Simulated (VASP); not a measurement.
# BePd in VASP: further runs

Runs on BePd. Level: r2SCAN. Tasks: single point.

Program: VASP 6.6.1. These are calculated values, not measurements. Logs are shortened: lines on timing, memory, paths and dates and some standing lists are left out, and cuts for length are marked.

### Step 1. The cell of the first run

Symmetry: Pm-3m, No. 221, cubic system. The conventional cell has a = 3.038 Å, b = 3.038 Å, c = 3.038 Å, α = 90.00°, β = 90.00°, γ = 90.00°. Be (site symmetry m-3m) has 8 Pd at 2.63 Å and 6 Be at 3.04 Å within 3.5 Å. Within 3.5 Å of Pd (site symmetry m-3m) lie 8 Be at 2.63 Å and 6 Pd at 3.04 Å.

### Step 2. Single point, r2SCAN (strain +0.080 along x and y, +0.080 along z)

Input file POSCAR:

```
BePd
1.0
    3.0380400000      0.0000000000      0.0000000000
    0.0000000000      3.0380400000      0.0000000000
    0.0000000000      0.0000000000      3.0380400000
Be Pd
1 1
Direct
    0.0000000000      0.0000000000      0.0000000000
    0.5000000000      0.5000000000      0.5000000000
```

Input file INCAR.step1:

```
PREC = Accurate ; ENCUT = 520
ISMEAR = 0 ; SIGMA = 0.15
LREAL = F ; LASPH = T
NELM = 60 ; NBANDS = 13
GGA = PE ; ALGO = Normal
EDIFF = 1E-4 ; LWAVE = T
LCHARG = F
```

Input file INCAR.step2:

```
PREC = Accurate ; ENCUT = 520
EDIFF = 1E-7 ; ISMEAR = 0
SIGMA = 0.15 ; LREAL = F
LASPH = T ; NELM = 60
ALGO = Normal ; ISIF = 2
LWAVE = F ; LCHARG = F
METAGGA = R2SCAN ; LMIXTAU = T
NBANDS = 13 ; ISTART = 1
```

Input file KPOINTS:

```
Automatic mesh
0
Gamma
  16 16 16
```

Potentials or basis: VASP PAW PBE potentials, release 64 (Be, Pd).

Launch:

```console
$ cat potpaw_PBE.64/Be/POTCAR potpaw_PBE.64/Pd/POTCAR > POTCAR
$ cp INCAR.step1 INCAR
$ mpirun -np 1 vasp_std > vasp.out
$ cp INCAR.step2 INCAR
$ mpirun -np 1 vasp_std > vasp.out
```

OUTCAR:

```text
PREC = Accurate
   ENCUT = 520
   EDIFF = 1E-7
   ISMEAR = 0
   LREAL = F
   LASPH = T
   NELM = 60
   ISIF = 2
   METAGGA = R2SCAN
   ISTART = 1

 ion  position               nearest neighbor table
   1  0.000  0.000  0.000-   2 2.63   2 2.63   2 2.63   2 2.63   2 2.63   2 2.63   2 2.63   2 2.63

   2  0.500  0.500  0.500-   1 2.63   1 2.63   1 2.63   1 2.63   1 2.63   1 2.63   1 2.63   1 2.63

  LATTYP: Found a simple cubic cell.
 ALAT       =     3.0380400000

  Lattice vectors:

 A1 = (   3.0380400000,   0.0000000000,   0.0000000000)
 A2 = (   0.0000000000,   3.0380400000,   0.0000000000)
 A3 = (   0.0000000000,   0.0000000000,   3.0380400000)

Analysis of symmetry for initial positions (statically):
=====================================================================
 Subroutine PRICEL returns:
 Original cell was already a primitive cell.

 Routine SETGRP: Setting up the symmetry group for a
 simple cubic supercell.

 Subroutine GETGRP returns: Found 48 space group operations
 (whereof 48 operations were pure point group operations)
 out of a pool of 48 trial point group operations.

The static configuration has the point symmetry O_h .

Analysis of symmetry for dynamics (positions and initial velocities):
=====================================================================
 Subroutine PRICEL returns:
 Original cell was already a primitive cell.

 Routine SETGRP: Setting up the symmetry group for a
 simple cubic supercell.

 Subroutine GETGRP returns: Found 48 space group operations
 (whereof 48 operations were pure point group operations)
 out of a pool of 48 trial point group operations.

The dynamic configuration has the point symmetry O_h .

 Subroutine INISYM returns: Found 48 space group operations
 (whereof 48 operations are pure point group operations),
 and found     1 'primitive' translations

----------------------------------------------------------------------------------------

                                     Primitive cell

  volume of cell :      28.0402

  direct lattice vectors                    reciprocal lattice vectors
     3.038040000  0.000000000  0.000000000     0.329159590  0.000000000  0.000000000
     0.000000000  3.038040000  0.000000000     0.000000000  0.329159590  0.000000000
     0.000000000  0.000000000  3.038040000     0.000000000  0.000000000  0.329159590

  length of vectors
     3.038040000  3.038040000  3.038040000     0.329159590  0.329159590  0.329159590

  position of ions in fractional coordinates (direct lattice)
     0.000000000  0.000000000  0.000000000
     0.500000000  0.500000000  0.500000000

  ion indices of the primitive-cell ions
   primitive index   ion index
                 1           1
                 2           2

----------------------------------------------------------------------------------------

 KPOINTS: Automatic mesh

Automatic generation of k-mesh.
 Grid dimensions read from file:
 generate k-points for:   16   16   16

 Generating k-lattice:

  Cartesian coordinates                     Fractional coordinates (reciprocal lattice)
     0.020572474  0.000000000  0.000000000     0.062500000  0.000000000  0.000000000
     0.000000000  0.020572474  0.000000000     0.000000000  0.062500000  0.000000000
     0.000000000  0.000000000  0.020572474     0.000000000  0.000000000  0.062500000

  Length of vectors
     0.020572474  0.020572474  0.020572474

  Shift w.r.t. Gamma in fractional coordinates (k-lattice)
     0.000000000  0.000000000  0.000000000

 Subroutine IBZKPT returns following result:
 ===========================================

 Found    165 irreducible k-points:

 Following reciprocal coordinates:
            Coordinates               Weight
  0.000000  0.000000  0.000000      1.000000
  0.062500  0.000000  0.000000      6.000000
  0.125000  0.000000  0.000000      6.000000
  0.187500  0.000000  0.000000      6.000000
  0.250000  0.000000  0.000000      6.000000
  0.312500  0.000000  0.000000      6.000000
[... 16 lines left out ...]
  0.437500  0.125000  0.000000     24.000000
  0.500000  0.125000  0.000000     12.000000
 [... further k-points ...]
   k-points           NKPTS =    165   k-points in BZ     NKDIM =    165   number of bands    NBANDS=     13
   number of dos      NEDOS =    301   number of ions     NIONS =      2
   total plane-waves  NPLWV =  13824
   dimension x,y,z NGX =    24 NGY =   24 NGZ =   24
   dimension x,y,z NGXF=    48 NGYF=   48 NGZF=   48
   ions per type =               1   1
   NGX,Y,Z   is equivalent  to a cutoff of  13.13, 13.13, 13.13 a.u.
   NGXF,Y,Z  is equivalent  to a cutoff of  26.27, 26.27, 26.27 a.u.
 SYSTEM =  unknown system
   PREC   = accura    normal or accurate (medium, high low for compatibility)
   ISTART =      1    job   : 0-new  1-cont  2-samecut
   ICHARG =      0    charge: 1-file 2-atom 10-const
   ISPIN  =      1    spin polarized calculation?
   LNONCOLLINEAR =      F non collinear calculations
   LSORBIT =      F    spin-orbit coupling
   LASPH  =      T    aspherical Exc in radial PAW
   ENCUT  =  520.0 eV  38.22 Ry    6.18 a.u.   5.65  5.65  5.65*2*pi/ulx,y,z
   NELM   =     60;   NELMIN=  2; NELMDL=  0     # of ELM steps
   EDIFF  = 0.1E-06   stopping-criterion for ELM
   LREAL  =      F    real-space projection
   EDIFFG = 0.1E-05   stopping-criterion for IOM
   NSW    =      0    number of steps for IOM
   IBRION =     -1    ionic relax: 0-MD 1-quasi-New 2-CG
   NFREE  =      0    steps in history (QN), initial steepest desc. (CG)
   ISIF   =      2    stress and relaxation
   ISYM   =      2    0-nonsym 1-usesym 2-fastsym
   POTIM  = 0.5000    time-step for ionic-motion
   TEBEG  =    0.0;   TEEND  =   0.0 temperature during run
   PSTRESS=    0.0 pullay stress
   NELECT =      12.0000    total number of electrons
   NUPDOWN=      -1.0000    fix difference up-down
   EMIN   =  10.00;   EMAX   =-10.00  energy-range for DOS
   EFERMI =   0.00;   METHOD = LEGACY
   ISMEAR =     0;   SIGMA  =   0.15  broadening in eV -4-tet -1-fermi 0-gaus
   EFERMI_NEDOS =   21; number of points for ismear=-14 and -15
   IALGO  =     38    algorithm
   IMIX   =      4    mixing-type and parameters
     AMIX     =   0.40;   BMIX     =  1.00
     AMIX_MAG =   1.60;   BMIX_MAG =  1.00
  volume/ion in A,a.u.               =      14.02        94.61
  Fermi-wavevector in a.u.,A,eV,Ry     =   1.233697  2.331349 20.708172  1.522008
  Thomas-Fermi vector in A             =   2.368417
   LORBIT       =      0    0 simple, 1 ext, 2 COOP (PROOUT), +10 PAW based schemes
   METAGGA = R2SCAN    functional components
   LHFCALC =     F    Hartree Fock is set to
   AEXX    =    0.0000 exact exchange contribution
   IVDW    =     0    specifies the selected vdW correction
   LEPSILON=     F    determine dielectric tensor
   LRPA    =     F    only Hartree local field effects (RPA)
 non-spin polarized calculation
 Gauss-broadening in eV      SIGMA  =   0.15
  energy-cutoff  :      520.00
  volume of cell :       28.04
 maximum number of plane-waves:       772
 NGX is ok and might be reduce to    24
   NGX = 11   NGY = 11   NGZ = 11

 number of electron      11.9999995 magnetization

 Free energy of the ion-electron system (eV)
  ---------------------------------------------------
  ext. energy  EPLUGINS =         0.00000000
  ---------------------------------------------------
  free energy    TOTEN  =       -27.90502736 eV

  energy without entropy =      -27.89376151  energy(sigma->0) =      -27.89939443

 E-fermi :   6.7523     XC(G=0): -12.1494

 val. band max:        6.7064874247   @ k =   0.5000   0.3125   0.1250
 cond. band min:       6.7529460865   @ k =   0.5000   0.1875   0.1875
 fundamental gap:      0.0464586618
 Fermi energy:         6.7522706550

 k-point     1 :       0.0000    0.0000    0.0000
  band No.  band energies     occupation
      1      -1.7722      2.00000
      2       2.4975      2.00000
      3       2.4975      2.00000
      4       4.7849      2.00000
      5       4.7849      2.00000
      6       4.7849      2.00000
      7      12.2545      0.00000
      8      12.2545      0.00000
      9      12.2545      0.00000
     10      19.8581      0.00000
     11      19.8581      0.00000
     12      20.9865      0.00000
     13      28.5581      0.00000

 k-point     2 :       0.0625    0.0000    0.0000
  band No.  band energies     occupation
      1      -1.7042      2.00000
      2       2.5107      2.00000
      3       2.5242      2.00000
      4       4.7339      2.00000
      5       4.7339      2.00000
      6       4.7887      2.00000
      7      11.9200      0.00000
      8      12.3691      0.00000
      9      12.3691      0.00000
     10      19.8023      0.00000
     11      20.1381      0.00000
     12      21.1031      0.00000
     13      28.5564      0.00000

 k-point     3 :       0.1250    0.0000    0.0000
  band No.  band energies     occupation
      1      -1.5030      2.00000
      2       2.5486      2.00000
      3       2.5987      2.00000
      4       4.5941      2.00000
      5       4.5941      2.00000
      6       4.7994      2.00000
      7      11.0894      0.00000
      8      12.6991      0.00000
      9      12.6991      0.00000
     10      19.6421      0.00000
     11      20.4921      0.00000
     12      21.7364      0.00000
     13      27.4821      0.00000

 k-point     4 :       0.1875    0.0000    0.0000
  band No.  band energies     occupation
      1      -1.1774      2.00000
      2       2.6061      2.00000
      3       2.7037      2.00000
      4       4.3983      2.00000
      5       4.3983      2.00000
      6       4.8155      2.00000
      7      10.0467      0.00000
      8      13.2103      0.00000
      9      13.2103      0.00000
     10      19.3993      0.00000
     11      20.5909      0.00000
     12      22.7907      0.00000
     13      25.9571      0.00000

 k-point     5 :       0.2500    0.0000    0.0000
  band No.  band energies     occupation
      1      -0.7427      2.00000
      2       2.6753      2.00000
      3       2.8078      2.00000
      4       4.1843      2.00000
      5       4.1843      2.00000
      6       4.8345      2.00000
      7       8.9829      0.00000
      8      13.8594      0.00000
      9      13.8594      0.00000
     10      19.1096      0.00000
     11      20.6378      0.00000
     12      23.4790      0.00000
     13      24.4607      0.00000
[... 257 lines left out ...]
 k-point    22 :       0.3750    0.1250    0.0000
  band No.  band energies     occupation
      1       0.5690      2.00000
      2       2.6519      2.00000
      3       2.9577      2.00000
      4       3.8743      2.00000
      5       3.9565      2.00000
      6       4.7345      2.00000
      7       7.3863      0.00000
      8      13.9807      0.00000
      9      15.4489      0.00000
     10      18.5570      0.00000
     11      20.1817      0.00000
     12      22.0739      0.00000
     13      22.1827      0.00000

 k-point    23 :       0.4375    0.1250    0.0000
  band No.  band energies     occupation
      1       1.0927      2.00000
      2       2.3909      2.00000
      3       2.9854      2.00000
      4       3.7773      2.00000
      5       4.0441      2.00000
      6       4.7494      2.00000
      7       6.8081      0.59876
      8      14.5733      0.00000
      9      15.9781      0.00000
     10      17.9930      0.00000
     11      19.8574      0.00000
     12      21.3978      0.00000
     13      22.0680      0.00000

 k-point    24 :       0.5000    0.1250    0.0000
  band No.  band energies     occupation
      1       1.3751      2.00000
      2       2.1988      2.00000
      3       2.9980      2.00000
      4       3.7439      2.00000
      5       4.0879      2.00000
      6       4.7547      2.00000
      7       6.5971      1.85651
      8      14.8403      0.00000
      9      16.1948      0.00000
     10      17.7214      0.00000
     11      19.7536      0.00000
     12      21.0959      0.00000
     13      22.0872      0.00000

 [... further k-points ...]

------------------------ aborting loop because EDIFF is reached ----------------------------------------

  FORCE on cell =-STRESS in cart. coord.  units (eV):
  Direction    XX          YY          ZZ          XY          YZ          ZX
  --------------------------------------------------------------------------------------
  -------------------------------------------------------------------------------------
  Total       -4.4064953     -4.4064953     -4.4064953     -0.0000000     -0.0000000      0.0000000
  in kB     -251.7812758   -251.7812758   -251.7812758     -0.0000000     -0.0000000      0.0000000
  external PRESSURE =    -251.7812758 kB  Pullay stress =       0.0000000 kB

 VOLUME and BASIS-vectors are now :
 -----------------------------------------------------------------------------
  energy-cutoff  :      520.00
  volume of cell :       28.04
      direct lattice vectors                 reciprocal lattice vectors
     3.038040000  0.000000000  0.000000000     0.329159590  0.000000000  0.000000000
     0.000000000  3.038040000  0.000000000     0.000000000  0.329159590  0.000000000
     0.000000000  0.000000000  3.038040000     0.000000000  0.000000000  0.329159590

 POSITION                                       TOTAL-FORCE (eV/Angst)
 -----------------------------------------------------------------------------------
      0.00000      0.00000      0.00000         0.000000      0.000000      0.000000
      1.51902      1.51902      1.51902         0.000000      0.000000      0.000000
 -----------------------------------------------------------------------------------
    total drift:                                0.000000     -0.000000     -0.000000

  FREE ENERGIE OF THE ION-ELECTRON SYSTEM (eV)
  ---------------------------------------------------
  free  energy   TOTEN  =       -27.9050273576 eV

  energy  without entropy=      -27.8937615061  energy(sigma->0) =      -27.89939443
```

Run time: 68 s. Hardware: 1 thread of Intel Xeon Platinum 8488C (Sapphire Rapids), shared host; peak memory 0.19 GiB.

Results:

- Free energy: -27.9050 eV
- Pressure: -25.2 GPa
- Band gap on the k mesh: zero (bands 6 and 7 overlap by 5.33 eV)

Caveat: the cell differs from its parent crystal (strain +0.080 along x and y, +0.080 along z); the cell stands under tension; the PAW data sets were made with another functional, which shifts forces and pressure a little.

### Step 3. Single point, r2SCAN (strain -0.080 along x and y, -0.040 along z)

Input file POSCAR:

```
BePd
1.0
    2.5879600000      0.0000000000      0.0000000000
    0.0000000000      2.5879600000      0.0000000000
    0.0000000000      0.0000000000      2.7004800000
Be Pd
1 1
Direct
    0.0000000000      0.0000000000      0.0000000000
    0.5000000000      0.5000000000      0.5000000000
```

Input file INCAR.step1:

```
PREC = Accurate
ENCUT = 520
ISMEAR = 0
SIGMA = 0.15
LREAL = False
LASPH = True
NELM = 100
NBANDS = 13
GGA = PE
ALGO = Normal
EDIFF = 1E-4
LWAVE = True
LCHARG = False
```

Input file INCAR.step2:

```
PREC = Accurate
ENCUT = 520
EDIFF = 1E-6
ISMEAR = 0
SIGMA = 0.15
LREAL = False
LASPH = True
NELM = 100
ALGO = Normal
ISIF = 2
LWAVE = False
LCHARG = True
METAGGA = R2SCAN
LMIXTAU = True
LELF = True
LVHAR = True
NBANDS = 13
ISTART = 1
```

Input file KPOINTS:

```
regular mesh
0
Gamma
  16 16 16
```

Potentials or basis: VASP PAW PBE potentials, release 64 (Be, Pd).

Launch:

```console
$ cat potpaw_PBE.64/Be/POTCAR potpaw_PBE.64/Pd/POTCAR > POTCAR
$ cp INCAR.step1 INCAR
$ mpirun -np 1 vasp_std > vasp.out
$ cp INCAR.step2 INCAR
$ mpirun -np 1 vasp_std > vasp.out
```

It took 2.3 min on 1 thread of Intel Xeon Platinum 8488C (Sapphire Rapids), shared host; peak memory 0.21 GiB.

The run converged. Its results:

```yaml
Free_energy: -27.7621 eV
Pressure: 64.2 GPa
Band_gap_on_the_k_mesh: zero (bands 6 and 7 overlap by 7.54 eV)
```

Stress tensor (GPa, compression positive):
```
66.54  0.00  0.00
 0.00 66.54  0.00
 0.00  0.00 59.43
```

Levels at points of the mesh, in eV from the Fermi level:
```csv
k point,band 4,band 5,band 6,band 7,band 8,band 9
"(0.00, 0.00, 0.00)",-3.04,-3.04,-2.78,5.12,6.65,6.65
"(0.50, 0.00, 0.00)",-5.62,-5.06,-2.79,0.54,11.64,12.16
"(0.50, 0.50, 0.00)",-4.75,-2.56,-2.56,-1.22,7.85,8.50
"(0.00, 0.00, 0.50)",-4.96,-4.96,-2.62,-0.34,12.02,12.71
"(0.50, 0.00, 0.50)",-4.20,-3.01,-2.73,-1.56,7.17,7.99
"(0.50, 0.50, 0.50)",-1.51,-1.14,5.98,6.46,6.66,6.66
```

Caveat: the cell differs from its parent crystal (strain -0.080 along x and y, -0.040 along z); the stress differs along the axes, from 59 to 67 GPa; the PAW data sets were made with another functional, which shifts forces and pressure a little.

(Continued in part 2 of 2.)

The gap in the log of VASP goes by the Fermi energy; the results here count the filled bands.